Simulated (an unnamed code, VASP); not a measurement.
# SnSeS: VASP beside the unnamed code, part 2 of 2

One calculation is typed for both programs; each brings its own data sets. How far apart do they land? The cell is taken from a series of runs on this material, whose earlier steps may have relaxed, scaled, displaced or heated it; both programs get it as it stands.

VASP 6.6.1 and the unnamed code.

So far: Set-up; the unnamed code: zone-centre phonons, PBEsol.

**3. VASP: zone-centre phonons, PBEsol**

Level of this step: PBEsol; plane waves and PAW (Sn_d, Se, S) (VASP).

The same cell, functional and mesh now go to VASP, with its own data sets.

Lines of VASP's logs that name or quote its potential files are left out.

INCAR reads:

```
SYSTEM = SnSeS
PREC = Accurate
ENCUT = 500
EDIFF = 1E-08
NELM = 120
ISMEAR = 0
SIGMA = 0.01
LREAL = .FALSE.
ALGO = Normal
GGA = PS
NBANDS = 19
LORBIT = 11
LWAVE = .FALSE.
LCHARG = .FALSE.
ISIF = 2
IBRION = 8
LASPH = .TRUE.
GGA_COMPAT = .FALSE.
EFERMI = MIDGAP
KPAR = 2
```

POSCAR reads:

```
SnSeS
1.0
    3.7308635641     -0.0000002864      0.0000000000
   -1.8654315340      3.2310227677      0.0000000000
    0.0000000000      0.0000000000      6.0237483438
Sn Se S
1 1 1
Direct
    0.3333333333      0.6666666667      0.0079133683
    1.0000000000      0.0000000000      0.7419637770
    0.6666666666      0.3333333334      0.2501238546
```

KPOINTS reads:

```
Automatic mesh
0
Gamma
9 9 4
0 0 0
```

PAW data sets: Sn_d, Se and S (PBE family, release 64).

The run is started by

```console
mpirun -np 2 vasp_std
```

Numbers of over 12 decimals in the logs are rounded to 6 here.

Log:

```text
[banner, memory and clock lines left out]
running    2 mpi-ranks, on    1 nodes
 distrk:  each k-point on    1 cores,    2 groups
 distr:  one band on    1 cores,    1 groups

 POSCAR found type information on POSCAR SnSeS
 POSCAR found :  3 types and       3 ions
|                                                                             |
|               ----> ADVICE to this user running VASP <----                  |
|                                                                             |
|     You enforced a specific xc type in the INCAR file but a different       |
|     [... a line on the potential file left out ...]
|     I HOPE YOU KNOW WHAT YOU ARE DOING!                                     |
|                                                                             |

 LDA part: xc-table for (Slater+PW92), standard interpolation
 POSCAR, INCAR and KPOINTS ok, starting setup
 FFT: planning ... GRIDC
 FFT: planning ... GRID_SOFT
 FFT: planning ... GRID
 WAVECAR not read
 entering main loop
       N       E                     dE             d eps       ncg     rms          rms(c)
DAV:   1     0.201521926003E+03    0.20152E+03   -0.12393E+04  1646   0.159E+03
DAV:   2     0.102883812246E+02   -0.19123E+03   -0.18483E+03  1697   0.386E+02
DAV:   3    -0.131381768265E+02   -0.23427E+02   -0.22798E+02  2074   0.120E+02
DAV:   4    -0.139315384637E+02   -0.79336E+00   -0.79199E+00  2021   0.225E+01
DAV:   5    -0.139479080446E+02   -0.16370E-01   -0.16368E-01  2247   0.355E+00    0.684E+00
DAV:   6    -0.136168364918E+02    0.33107E+00   -0.69447E-01  2477   0.943E+00    0.465E+00
DAV:   7    -0.135877459294E+02    0.29091E-01   -0.19604E-01  1979   0.314E+00    0.139E+00
DAV:   8    -0.135855542939E+02    0.21916E-02   -0.18239E-02  2134   0.129E+00    0.421E-01
DAV:   9    -0.135855476971E+02    0.65968E-05   -0.20556E-03  1835   0.326E-01    0.129E-01
DAV:  10    -0.135855516717E+02   -0.39746E-05   -0.27278E-04  2153   0.958E-02    0.557E-02
DAV:  11    -0.135855714763E+02   -0.19805E-04   -0.46263E-05  1763   0.403E-02    0.160E-02
DAV:  12    -0.135855721521E+02   -0.67580E-06   -0.34186E-06  2140   0.139E-02    0.780E-03
DAV:  13    -0.135855732321E+02   -0.10800E-05   -0.15637E-06  1778   0.778E-03    0.247E-03
DAV:  14    -0.135855733033E+02   -0.71124E-07   -0.97383E-08  2137   0.262E-03    0.851E-04
DAV:  15    -0.135855732860E+02    0.17263E-07   -0.41484E-08  1761   0.128E-03    0.509E-04
DAV:  16    -0.135855732872E+02   -0.11532E-08   -0.17401E-09  1171   0.316E-04
   1 F= -.13585573E+02 E0= -.13585573E+02  d E =0.000000E+00
 Linear response reoptimize wavefunctions to high precision
DAV:   1    -0.135855732838E+02    0.34015E-08   -0.15423E-09  1583   0.224E-04
DAV:   2    -0.135855732837E+02    0.77307E-11   -0.64694E-11  1036   0.617E-05
 Linear response DOF=           6
 Linear response progress:
  Degree of freedom:   1/  6
       N       E                     dE             d eps       ncg     rms          rms(c)
RMM:   1    -0.208782853368E+00   -0.20878E+00    0.89807E-01  7340   0.139E+01
RMM:   2    -0.214194302527E+00   -0.54114E-02   -0.14269E-02 11220   0.944E-01    0.834E-02
RMM:   3    -0.214075358694E+00    0.11894E-03   -0.10794E-03 12116   0.239E-01    0.466E-02
RMM:   4    -0.213783516653E+00    0.29184E-03   -0.91116E-05 12465   0.740E-02    0.177E-02
RMM:   5    -0.213695169365E+00    0.88347E-04   -0.10968E-05 12653   0.253E-02    0.583E-03
RMM:   6    -0.213698422463E+00   -0.32531E-05    0.10966E-06 13182   0.872E-03    0.186E-03
RMM:   7    -0.213704573984E+00   -0.61515E-05   -0.37220E-07 13524   0.305E-03    0.600E-04
RMM:   8    -0.213706984842E+00   -0.24109E-05    0.64687E-07 13289   0.127E-03    0.953E-05
RMM:   9    -0.213706646358E+00    0.33848E-06    0.32481E-07 13872   0.528E-04    0.337E-05
RMM:  10    -0.213706643438E+00    0.29199E-08    0.19369E-07 13364   0.244E-04    0.160E-05
RMM:  11    -0.213706495964E+00    0.14747E-06    0.13988E-07 14125   0.120E-04    0.640E-06
RMM:  12    -0.213706436174E+00    0.59789E-07    0.62989E-08 13301   0.628E-05    0.317E-06
RMM:  13    -0.213706432708E+00    0.34660E-08    0.36105E-08 13287   0.350E-05    0.170E-06
 first order change of Fermi-energy   0.78370E-05
 force on displaced ion       1 direction 1 :  -5.679  -0.000   0.000
 Linear response progress:
  Degree of freedom:   2/  6
       N       E                     dE             d eps       ncg     rms          rms(c)
RMM:   1    -0.224432140733E+00   -0.22443E+00    0.94711E-01  1961   0.143E+01
RMM:   2    -0.228563398013E+00   -0.41313E-02   -0.15347E-02  2962   0.922E-01    0.158E-01
RMM:   3    -0.227573481538E+00    0.98992E-03   -0.10707E-03  3165   0.258E-01    0.910E-02
RMM:   4    -0.226874807563E+00    0.69867E-03   -0.23268E-04  3220   0.101E-01    0.374E-02
RMM:   5    -0.226519614250E+00    0.35519E-03   -0.78534E-05  3234   0.562E-02    0.110E-02
RMM:   6    -0.226507192090E+00    0.12422E-04   -0.85912E-06  3420   0.185E-02    0.505E-03
RMM:   7    -0.226555699068E+00   -0.48507E-04   -0.17218E-06  3275   0.847E-03    0.987E-04
RMM:   8    -0.226549494146E+00    0.62049E-05   -0.18098E-07  3264   0.321E-03    0.610E-04
RMM:   9    -0.226556418547E+00   -0.69244E-05   -0.92167E-08  3286   0.117E-03    0.890E-05
RMM:  10    -0.226555523221E+00    0.89533E-06    0.33682E-07  3548   0.478E-04    0.513E-05
RMM:  11    -0.226556157897E+00   -0.63468E-06    0.75078E-08  3453   0.181E-04    0.118E-05
RMM:  12    -0.226556153128E+00    0.47689E-08    0.83149E-08  3654   0.704E-05    0.869E-06
 first order change of Fermi-energy   0.12769E+01
 force on displaced ion       1 direction 3 :  -0.000  -0.000 -16.192
 Linear response progress:
  Degree of freedom:   3/  6
       N       E                     dE             d eps       ncg     rms          rms(c)
RMM:   1    -0.791727196395E-01   -0.79173E-01    0.52944E-02 14120   0.142E+00
RMM:   2    -0.789296777017E-01    0.24304E-03   -0.18281E-03 10577   0.278E-01    0.855E-02
RMM:   3    -0.791727605010E-01   -0.24308E-03   -0.26674E-04 12060   0.849E-02    0.441E-02
RMM:   4    -0.794649787531E-01   -0.29222E-03   -0.57477E-05 11961   0.471E-02    0.727E-03
RMM:   5    -0.794776724567E-01   -0.12694E-04   -0.34179E-06 12441   0.114E-02    0.341E-03
RMM:   6    -0.794679294379E-01    0.97430E-05   -0.18780E-07 12498   0.314E-03    0.126E-03
RMM:   7    -0.794689491695E-01   -0.10197E-05    0.90837E-09 12987   0.983E-04    0.304E-04
RMM:   8    -0.794692514268E-01   -0.30226E-06   -0.19205E-08 12942   0.302E-04    0.728E-05
RMM:   9    -0.794689601783E-01    0.29125E-06    0.55967E-08 13098   0.102E-04    0.106E-05
RMM:  10    -0.794689423545E-01    0.17824E-07    0.15900E-08 13235   0.285E-05    0.428E-06
RMM:  11    -0.794689295750E-01    0.12780E-07    0.16363E-09 12882   0.116E-05    0.160E-06
RMM:  12    -0.794689344886E-01   -0.49136E-08    0.20164E-09 10769   0.369E-06    0.541E-07
 first order change of Fermi-energy  -0.92423E-04
 force on displaced ion       2 direction 1 :  -3.839  -0.000   0.000
 Linear response progress:
  Degree of freedom:   4/  6
       N       E                     dE             d eps       ncg     rms          rms(c)
RMM:   1    -0.999674674594E-01   -0.99967E-01    0.59054E-02  3619   0.154E+00
RMM:   2    -0.983395885501E-01    0.16279E-02   -0.21468E-03  2933   0.256E-01    0.107E-01
RMM:   3    -0.981849129095E-01    0.15468E-03   -0.32342E-04  3144   0.910E-02    0.477E-02
RMM:   4    -0.981742057685E-01    0.10707E-04   -0.49457E-05  3195   0.426E-02    0.231E-02
RMM:   5    -0.981951949779E-01   -0.20989E-04   -0.17480E-05  3140   0.235E-02    0.670E-03
RMM:   6    -0.981976810147E-01   -0.24860E-05   -0.88790E-07  3299   0.581E-03    0.268E-03
RMM:   7    -0.981983783288E-01   -0.69731E-06   -0.74366E-08  3207   0.189E-03    0.466E-04
RMM:   8    -0.981984710619E-01   -0.92733E-07   -0.65667E-09  3097   0.629E-04    0.189E-04
RMM:   9    -0.981986692733E-01   -0.19821E-06    0.25138E-08  2988   0.328E-04    0.569E-05
RMM:  10    -0.981986028945E-01    0.66379E-07   -0.40173E-08  3502   0.943E-05    0.175E-05
RMM:  11    -0.981985979932E-01    0.49014E-08   -0.89661E-08  3278   0.325E-05    0.411E-06
 first order change of Fermi-energy  -0.74615E+00
 force on displaced ion       2 direction 3 :  -0.000   0.000  -9.430
 Linear response progress:
  Degree of freedom:   5/  6
       N       E                     dE             d eps       ncg     rms          rms(c)
RMM:   1    -0.103157094514E+00   -0.10316E+00    0.26119E-02 14303   0.187E+00
RMM:   2    -0.102444340854E+00    0.71275E-03   -0.22940E-03 10819   0.336E-01    0.119E-01
RMM:   3    -0.102810703899E+00   -0.36636E-03   -0.33908E-04 11886   0.104E-01    0.546E-02
RMM:   4    -0.103161912935E+00   -0.35121E-03   -0.80029E-05 11963   0.534E-02    0.121E-02
RMM:   5    -0.103175854937E+00   -0.13942E-04   -0.52877E-06 12246   0.146E-02    0.579E-03
RMM:   6    -0.103163095259E+00    0.12760E-04   -0.29053E-07 12479   0.438E-03    0.302E-03
RMM:   7    -0.103171496210E+00   -0.84010E-05   -0.10389E-06 12375   0.166E-03    0.408E-04
RMM:   8    -0.103170820570E+00    0.67564E-06    0.37662E-06 13568   0.529E-04    0.141E-04
RMM:   9    -0.103170089565E+00    0.73101E-06    0.90444E-07 12678   0.177E-04    0.463E-05
RMM:  10    -0.103170455061E+00   -0.36550E-06   -0.42670E-08 12998   0.669E-05    0.110E-05
RMM:  11    -0.103170493192E+00   -0.38131E-07    0.51004E-07 13442   0.212E-05    0.514E-06
RMM:  12    -0.103170472671E+00    0.20521E-07    0.94530E-08 12615   0.680E-06    0.863E-07
RMM:  13    -0.103170469725E+00    0.29458E-08   -0.39164E-08  9799   0.283E-06    0.154E-07
 first order change of Fermi-energy   0.31364E-05
 force on displaced ion       3 direction 1 :  -3.406  -0.001   0.000
 Linear response progress:
  Degree of freedom:   6/  6
       N       E                     dE             d eps       ncg     rms          rms(c)
RMM:   1    -0.124516053621E+00   -0.12452E+00    0.17062E-02  3694   0.196E+00
RMM:   2    -0.121722662289E+00    0.27934E-02   -0.27307E-03  2961   0.302E-01    0.156E-01
RMM:   3    -0.121616376452E+00    0.10629E-03   -0.29224E-04  3129   0.948E-02    0.680E-02
RMM:   4    -0.121660495307E+00   -0.44119E-04   -0.64402E-05  3203   0.480E-02    0.267E-02
RMM:   5    -0.121700566092E+00   -0.40071E-04   -0.14478E-05  3149   0.224E-02    0.812E-03
RMM:   6    -0.121695370407E+00    0.51957E-05   -0.15553E-06  3173   0.715E-03    0.166E-03
RMM:   7    -0.121698024004E+00   -0.26536E-05   -0.10487E-07  3200   0.177E-03    0.796E-04
RMM:   8    -0.121700829058E+00   -0.28051E-05    0.16244E-07  3036   0.795E-04    0.130E-04
RMM:   9    -0.121700438848E+00    0.39021E-06    0.12588E-06  3240   0.300E-04    0.765E-05
RMM:  10    -0.121700138497E+00    0.30035E-06   -0.32427E-07  3209   0.125E-04    0.141E-05
RMM:  11    -0.121700233886E+00   -0.95389E-07   -0.41305E-07  3386   0.410E-05    0.725E-06
RMM:  12    -0.121700227108E+00    0.67783E-08    0.14959E-07  3189   0.177E-05    0.219E-06
RMM:  13    -0.121700232320E+00   -0.52125E-08   -0.18279E-08  3534   0.631E-06    0.760E-07
 first order change of Fermi-energy  -0.47074E+00
 force on displaced ion       3 direction 3 :  -0.000  -0.000  -8.829
 Linear response finished
```

Hardware: 2 MPI ranks of AMD EPYC 7R43 (Zen 3), shared host.

Parts of OUTCAR (step 3):

```text
ion  position               nearest neighbor table
   1  0.333  0.667  0.008-   3 2.60   3 2.60   3 2.60   2 2.68   2 2.68   2 2.68
   2  0.000  0.000  0.742-   1 2.68   1 2.68   1 2.68
   3  0.667  0.333  0.250-   1 2.60   1 2.60   1 2.60

  LATTYP: Found a hexagonal cell.
 ALAT       =     3.7308635641
 C/A-ratio  =     1.6145721333

 Subroutine GETGRP returns: Found  6 space group operations
 (whereof  6 operations were pure point group operations)

The static configuration has the point symmetry C_3v.

 Found     43 irreducible k-points:

   k-points           NKPTS =     43   k-points in BZ     NKDIM =     43   number of bands    NBANDS=     19

   dimension x,y,z NGX =    28 NGY =   28 NGZ =   48
   dimension x,y,z NGXF=    56 NGYF=   56 NGZF=   96

   ENCUT  =  500.0 eV  36.75 Ry    6.06 a.u.   6.80  6.80 10.98*2*pi/ulx,y,z

   NELECT =      26.0000    total number of electrons

 k-points in reciprocal lattice and weights: Automatic mesh
   0.00000000  0.00000000  0.00000000       0.003
   0.11111111  0.00000000  0.00000000       0.019
   0.22222222  0.00000000  0.00000000       0.019
   0.33333333  0.00000000  0.00000000       0.019
   0.44444444  0.00000000  0.00000000       0.019
   0.11111111  0.11111111  0.00000000       0.019
   0.22222222  0.11111111  0.00000000       0.037
   0.33333333  0.11111111  0.00000000       0.037
   0.44444444  0.11111111  0.00000000       0.019
[...]
0.33333333  0.22222222  0.50000000       0.037
   0.33333333  0.33333333  0.50000000       0.006

 average (electrostatic) potential at core
       1-102.0638       2 -52.8092       3 -86.4294

  Total        0.1245407      0.1245407      0.1369315      0.0000000      0.0000000      0.0000000
  in kB        2.7479308      2.7479308      3.0213274      0.0000000      0.0000000      0.0000000
  external PRESSURE =       2.8390630 kB  Pullay stress =       0.0000000 kB

  energy-cutoff  :      500.00
  volume of cell :       72.61
      direct lattice vectors                 reciprocal lattice vectors
     3.730863564 -0.000000286  0.000000000     0.268034472  0.154749747  0.000000000
    -1.865431534  3.231022768  0.000000000     0.000000024  0.309499535  0.000000000
     0.000000000  0.000000000  6.023748344     0.000000000  0.000000000  0.166009591

 POSITION                                       TOTAL-FORCE (eV/Angst)
 -----------------------------------------------------------------------------------
      0.00000      2.15402      0.04767         0.000000      0.000000      0.018386
      0.00000      0.00000      4.46940         0.000000      0.000000     -0.021293
      1.86543      1.07701      1.50668        -0.000000     -0.000000      0.002907
 -----------------------------------------------------------------------------------
    total drift:                                0.000000     -0.000000      0.000666

 Eigenvectors and eigenvalues of the dynamical matrix
 ----------------------------------------------------

   1 f  =    9.294009 THz    58.395979 2PiTHz  310.014763 cm-1    38.436915 meV
             X         Y         Z           dx          dy          dz
      0.000000  2.154015  0.047668     0.000000    0.000000   -0.536145
      0.000000  0.000000  4.469403     0.000000    0.000000    0.125245
      1.865432  1.077007  1.506683    -0.000000   -0.000000    0.834783

   2 f  =    6.590986 THz    41.412384 2PiTHz  219.851615 cm-1    27.258114 meV
             X         Y         Z           dx          dy          dz
      0.000000  2.154015  0.047668     0.000000    0.000000   -0.442499
      0.000000  0.000000  4.469403     0.000000    0.000000    0.800463
      1.865432  1.077007  1.506683    -0.000000   -0.000000   -0.404294

   3 f  =    5.606571 THz    35.227122 2PiTHz  187.015067 cm-1    23.186903 meV
             X         Y         Z           dx          dy          dz
      0.000000  2.154015  0.047668     0.464236    0.071569    0.000000
      0.000000  0.000000  4.469403    -0.012477   -0.001924   -0.000000
      1.865432  1.077007  1.506683    -0.872418   -0.134497    0.000000

   4 f  =    5.606571 THz    35.227122 2PiTHz  187.015067 cm-1    23.186903 meV
             X         Y         Z           dx          dy          dz
      0.000000  2.154015  0.047668    -0.071569    0.464236   -0.000000
      0.000000  0.000000  4.469403     0.001924   -0.012477   -0.000000
      1.865432  1.077007  1.506683     0.134497   -0.872418   -0.000000

   5 f  =    4.253995 THz    26.728637 2PiTHz  141.897991 cm-1    17.593101 meV
             X         Y         Z           dx          dy          dz
      0.000000  2.154015  0.047668    -0.506642   -0.078103    0.000000
      0.000000  0.000000  4.469403     0.800695    0.123434   -0.000000
      1.865432  1.077007  1.506683    -0.281048   -0.043326    0.000000

   6 f  =    4.253995 THz    26.728637 2PiTHz  141.897991 cm-1    17.593101 meV
             X         Y         Z           dx          dy          dz
      0.000000  2.154015  0.047668     0.078103   -0.506642   -0.000000
      0.000000  0.000000  4.469403    -0.123434    0.800695   -0.000000
      1.865432  1.077007  1.506683     0.043326   -0.281048   -0.000000

   7 f/i=    0.001345 THz     0.008451 2PiTHz    0.044867 cm-1     0.005563 meV
             X         Y         Z           dx          dy          dz
      0.000000  2.154015  0.047668    -0.000000    0.000000    0.718848
      0.000000  0.000000  4.469403    -0.000000    0.000000    0.586151
      1.865432  1.077007  1.506683    -0.000000    0.000000    0.373743

   8 f/i=    0.002771 THz     0.017413 2PiTHz    0.092442 cm-1     0.011461 meV
             X         Y         Z           dx          dy          dz
      0.000000  2.154015  0.047668     0.626259   -0.352670    0.000000
      0.000000  0.000000  4.469403     0.510675   -0.287581    0.000000
      1.865432  1.077007  1.506683     0.325945   -0.183552    0.000000

   9 f/i=    0.002771 THz     0.017413 2PiTHz    0.092442 cm-1     0.011461 meV
             X         Y         Z           dx          dy          dz
      0.000000  2.154015  0.047668    -0.352670   -0.626259    0.000000
      0.000000  0.000000  4.469403    -0.287581   -0.510675    0.000000
      1.865432  1.077007  1.506683    -0.183552   -0.325945    0.000000

 ELASTIC MODULI CONTR FROM IONIC RELAXATION (kBar)
 Direction    XX          YY          ZZ          XY          YZ          ZX
 --------------------------------------------------------------------------------
 XX        -172.7067   -154.5833   -393.9472     -0.0000     37.5971      0.0000
 YY        -154.5833   -172.7067   -393.9472     -0.0000    -37.5971     -0.0000
 ZZ        -393.9472   -393.9472   -948.4059     -0.0000     -0.0000      0.0000
 XY          -0.0000     -0.0000     -0.0000     -9.0617     -0.0000     46.9013
 YZ          37.5971    -37.5971     -0.0000     -0.0000   -227.3691     -0.0000
 ZX           0.0000     -0.0000      0.0000     46.9013     -0.0000   -364.1662
 --------------------------------------------------------------------------------
```

Energies printed during the response cycles are not total energies of the cell. The PAW data sets were made with PBE, which is usual practice but a small mismatch for other functionals.

**4. Differences**

Known differences besides the potentials themselves: fixed occupations in the unnamed code, narrow Gaussian smearing in VASP; VASP's run holds the zone centre alone; the data sets hold 36 valence electrons in the unnamed code (on its PAW soft_1 files) and 26 in VASP; the cutoff is 420 eV in the unnamed code and 500 eV in VASP; the unnamed code makes its cores anew for this functional, VASP keeps those of its PBE data sets. Total energies have different zeros and are not compared.

The two programs side by side:

```csv
quantity,unnamed code,VASP,difference
optical mode 1 to 2 (cm⁻¹),141.5,141.9,-0.25 %
optical mode 3 to 4 (cm⁻¹),188.3,187.0,+0.68 %
optical mode 5 (cm⁻¹),219.2,219.9,-0.29 %
optical mode 6 (cm⁻¹),309.3,310.0,-0.22 %
```

Modes are paired by rising frequency, not by their patterns, so a pair may set unlike modes beside each other; they are those without the splitting of longitudinal modes.

**5. Outcome**

| Quantity | Value |
| --- | --- |
| r.m.s. difference of the optical zone-centre modes, each program's sorted by frequency (zone-centre phonons, PBEsol) | 0.85 cm⁻¹ |
| difference in optical mode 3 to 4 (zone-centre phonons, PBEsol) | +0.7 % |

What this shows: The r.m.s. difference of the optical zone-centre modes, each program's sorted by frequency is 0.85 cm⁻¹ (zone-centre phonons, PBEsol). The data sets hold unlike numbers of valence electrons (36 in the unnamed code and 26 in VASP), so part of the differences may come from the potentials. Among the rows given in per cent, the largest difference of the zone-centre phonons, PBEsol pair is in optical mode 3 to 4, +0.7 %. How closely two codes agree says nothing of how well the functional describes the real material.

[Lines on the potential files, build, host, timing and source positions are cut from VASP's logs without a mark.]

[Logs are printed without paths, hosts, clocks, repeated set-up lines and the standing remarks that a program may print on its own settings, such as how far it seeks lower states.]

[Hosts, paths, dates, database ids (printed as entryN), source tags and the programs' standing remarks are cut or masked in the printed files.]

[VASP runs that did not converge can be left out without a line of their own.]
